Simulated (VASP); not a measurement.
# Lattice vibrations of MnSb, part 3 of 3

How does the lattice of MnSb vibrate? The start is a cell from a database of measured crystal structures.

VASP 6.6.1; PBE, spin-polarised from a ferromagnetic start; plane waves and PAW (Sb, Mn_pv).

Still holding for the runs below: The magnetic state follows from one typed start and may not be the lowest.

So far. Step 2 (Relax the host): The run ended after 6 ionic steps, 0.057 eV below its first step, once forces and stress met EDIFFG = -0.02. Step 3 (Relax the host again, on a new basis): The start already met the threshold, so nothing moved.

The database entry behind the starting cell differs from later determinations by our own check (a about 0.5 % long), so it need not match the best structure at ambient conditions.

**4. Tight relaxation (continued)**

Step by step:

```
step  energy less that of the first step (eV)  largest force (eV/Å)  pressure (GPa)  volume (Å³)
   1                                   0.0000                0.0000           -0.70        81.87
   2                                  -0.0022                0.0000           -0.08        81.02
   3                                  -0.0023                0.0000            0.01        80.91
   4                                  -0.0023                0.0000            0.00        80.91
   5                                  -0.0023                0.0000            0.00        80.92
```

```
conventional cell, symmetrised  before  after  change
                         a (Å)   4.100  4.088  -0.3 %
                         b (Å)   4.100  4.088  -0.3 %
                         c (Å)   5.625  5.592  -0.6 %
              volume (Å³/atom)   20.47  20.23  -1.2 %
```

Final coordinates:

```cif
data_structure
_symmetry_space_group_name_H-M 'P 1'
_symmetry_Int_Tables_number 1
_cell_length_a 4.0878
_cell_length_b 4.0878
_cell_length_c 5.5917
_cell_angle_alpha 90.000
_cell_angle_beta 90.000
_cell_angle_gamma 120.000
_cell_volume 80.92
loop_
_atom_site_label
_atom_site_type_symbol
_atom_site_fract_x
_atom_site_fract_y
_atom_site_fract_z
_atom_site_occupancy
Sb1 Sb 0.66667 0.33333 0.75000 1
Sb2 Sb 0.33333 0.66667 0.25000 1
Mn3 Mn 0.00000 0.00000 0.50000 1
Mn4 Mn 0.00000 0.00000 0.00000 1
```

Numbers from this step:

```yaml
electronic_cycles: 69
fermi_energy: 8.444 eV
pressure: 2.44e-4 GPa
moment_of_the_cell_from_the_last_line_of_the_log: 6.347 μB
```

Spin moment in the PAW sphere by atom:

```
atom  spin moment in the PAW sphere (μB)
 Sb1                               -0.12
 Sb2                               -0.12
 Mn3                                3.21
 Mn4                                3.21
```

The run ended after 5 ionic steps, 0.002 eV below its first step, once forces and stress met EDIFFG = -0.002.

**5. Force constants in the supercell**

System of this step: MnSb. The cell holds 48 atoms: 24 Sb and 24 Mn. Its edges and angles: a = 9.022 Å, b = 9.022 Å, c = 20.780 Å, α = 120.0°, β = 120.0°, γ = 103.4°. It derives from MnSb.

Each independent atom is moved by 0.015 Å both ways; the forces give the force constants out to half the supercell.

Input file INCAR:

```
SYSTEM = MnSb
PREC = Accurate
ENCUT = 350
EDIFF = 1E-07
NELM = 120
ISMEAR = 1
SIGMA = 0.2
LREAL = Auto
ALGO = Fast
GGA = PE
NBANDS = 308
ISPIN = 2
MAGMOM = 0 0 0 0 0 0 0 0 0 0 0 0 0 0 0 0 0 0 0 0 0 0 0 0 4 4 4 4 4 4 4 4 4 4 4 4 4 4 4 4 4 4 4 4 4 4 4 4
LASPH = .TRUE.
LMAXMIX = 4
LWAVE = .FALSE.
LCHARG = .FALSE.
KPAR = 4
IBRION = 6
NSW = 1
NFREE = 2
POTIM = 0.015
ISIF = 0
ADDGRID = .TRUE.
```

Input file POSCAR:

```
MnSb
1.0
   -6.1316466686      3.5401078547      5.5916586076
    6.1316466686     -3.5401078547      5.5916586076
    6.1316466684     10.6203235641    -16.7749758228
Sb Mn
24 24
Direct
    0.5416666666      0.7083333333      0.1666666667
    0.0416666666      0.2083333333      0.1666666667
    0.0416666667      0.7083333333      0.3333333333
    0.5416666666      0.2083333333      0.3333333333
    0.5416666666      0.7083333333      0.5000000000
    0.0416666666      0.2083333333      0.5000000000
    0.0416666667      0.7083333333      0.6666666667
    0.5416666666      0.2083333333      0.6666666667
    0.5416666666      0.7083333333      0.8333333333
    0.0416666666      0.2083333333      0.8333333333
    0.0416666666      0.7083333333      0.0000000000
    0.5416666666      0.2083333333      0.0000000000
    0.4583333334      0.2916666666      0.1666666667
    0.9583333333      0.7916666666      0.1666666667
    0.9583333334      0.2916666666      0.3333333333
    0.4583333333      0.7916666666      0.3333333333
    0.4583333333      0.2916666666      0.5000000000
    0.9583333333      0.7916666666      0.5000000000
    0.9583333334      0.2916666666      0.6666666667
    0.4583333333      0.7916666666      0.6666666667
    0.4583333333      0.2916666666      0.8333333333
    0.9583333333      0.7916666666      0.8333333333
    0.9583333333      0.2916666666      0.0000000000
    0.4583333333      0.7916666666      0.0000000000
    0.2500000000      0.2500000000      0.0000000000
    0.7500000000      0.7500000000      0.0000000000
    0.7500000000      0.2500000000      0.1666666667
    0.2500000000      0.7500000000      0.1666666667
    0.2500000000      0.2500000000      0.3333333333
    0.7500000000      0.7500000000      0.3333333333
    0.7500000000      0.2500000000      0.5000000000
    0.2500000000      0.7500000000      0.5000000000
    0.2500000000      0.2500000000      0.6666666667
    0.7500000000      0.7500000000      0.6666666667
    0.7500000000      0.2500000000      0.8333333333
    0.2500000000      0.7500000000      0.8333333333
    0.0000000000      0.0000000000      0.0000000000
    0.5000000000      0.5000000000      0.0000000000
    0.5000000000      0.0000000000      0.1666666667
    0.0000000000      0.5000000000      0.1666666667
    0.0000000000      0.0000000000      0.3333333333
    0.5000000000      0.5000000000      0.3333333333
    0.5000000000      0.0000000000      0.5000000000
    0.0000000000      0.5000000000      0.5000000000
    0.0000000000      0.0000000000      0.6666666667
    0.5000000000      0.5000000000      0.6666666667
    0.5000000000      0.0000000000      0.8333333333
    0.0000000000      0.5000000000      0.8333333333
```

Input file KPOINTS:

```
Automatic mesh
0
Gamma
5 5 5
0 0 0
```

Potentials, in the order of the species: Sb and Mn_pv (PBE family, release 64).

On the command line:

```console
mpirun -np 4 vasp_std
```

The program printed:

```text
[banner, memory and clock lines left out]
running    4 mpi-ranks, on    1 nodes
[...]
LDA part: xc-table for (Slater+PW92), standard interpolation
 POSCAR, INCAR and KPOINTS ok, starting setup
[...]
entering main loop
       N       E                     dE             d eps       ncg     rms          rms(c)
DAV:   1     0.415370753563E+04    0.41537E+04   -0.17899E+05 38160   0.111E+03
DAV:   2     0.652390459927E+02   -0.40885E+04   -0.38245E+04 35828   0.362E+02
DAV:   3    -0.320417666047E+03   -0.38566E+03   -0.36699E+03 35952   0.121E+02
DAV:   4    -0.335699420856E+03   -0.15282E+02   -0.15075E+02 38352   0.221E+01
[...]
RMM:  21    -0.316526474678E+03   -0.48868E-06   -0.49261E-08 20914   0.431E-04    0.765E-04
RMM:  22    -0.316526474479E+03    0.19817E-06   -0.12773E-08 19138   0.235E-04    0.341E-04
RMM:  23    -0.316526474431E+03    0.48669E-07   -0.28314E-09 13633   0.141E-04
   1 F= -.31652647E+03 E0= -.31654619E+03  d E =0.591513E-01  mag=    76.3701
 Found     4 degrees of freedom:
 Finite differences POTIM= 0.01500 DOF=   4
[...]
N       E                     dE             d eps       ncg     rms          rms(c)
DAV:   1    -0.316525410691E+03    0.10638E-02   -0.57605E-02 49884   0.305E-01    0.103E-01
RMM:   2    -0.316525947423E+03   -0.53673E-03   -0.27318E-03 48000   0.963E-02    0.237E-01
RMM:   3    -0.316525610830E+03    0.33659E-03   -0.60974E-04 48069   0.525E-02    0.373E-02
RMM:   4    -0.316525616196E+03   -0.53654E-05   -0.78340E-05 48323   0.148E-02    0.297E-02
RMM:   5    -0.316525618912E+03   -0.27162E-05   -0.32611E-05 48728   0.121E-02    0.306E-02
RMM:   6    -0.316525614232E+03    0.46795E-05   -0.11970E-05 48070   0.750E-03    0.743E-03
RMM:   7    -0.316525615240E+03   -0.10074E-05   -0.31893E-06 48366   0.347E-03    0.950E-03
RMM:   8    -0.316525614840E+03    0.39964E-06   -0.14557E-06 47470   0.272E-03    0.390E-03
```

Run time: 3.4 h. Hardware: 4 MPI ranks of Intel Xeon Platinum 8488C (Sapphire Rapids), shared host.

The run was stopped at its time limit, so it gives no result of its own.

**6. Results**

```
result : none
```

**Reading.** The session ends without its result: «force constants in the supercell» met its time limit.

[Lines on the potential files, build, host, timing and source positions are cut from VASP's logs without a mark.]

[Logs are printed without paths, hosts, clocks, repeated set-up lines and the standing remarks that a program may print on its own settings, such as how far it seeks lower states.]

[Hosts, paths, dates, database ids (printed as entryN), source tags and the programs' standing remarks are cut or masked in the printed files.]

[Runs that stopped without an error message from VASP are left out.]
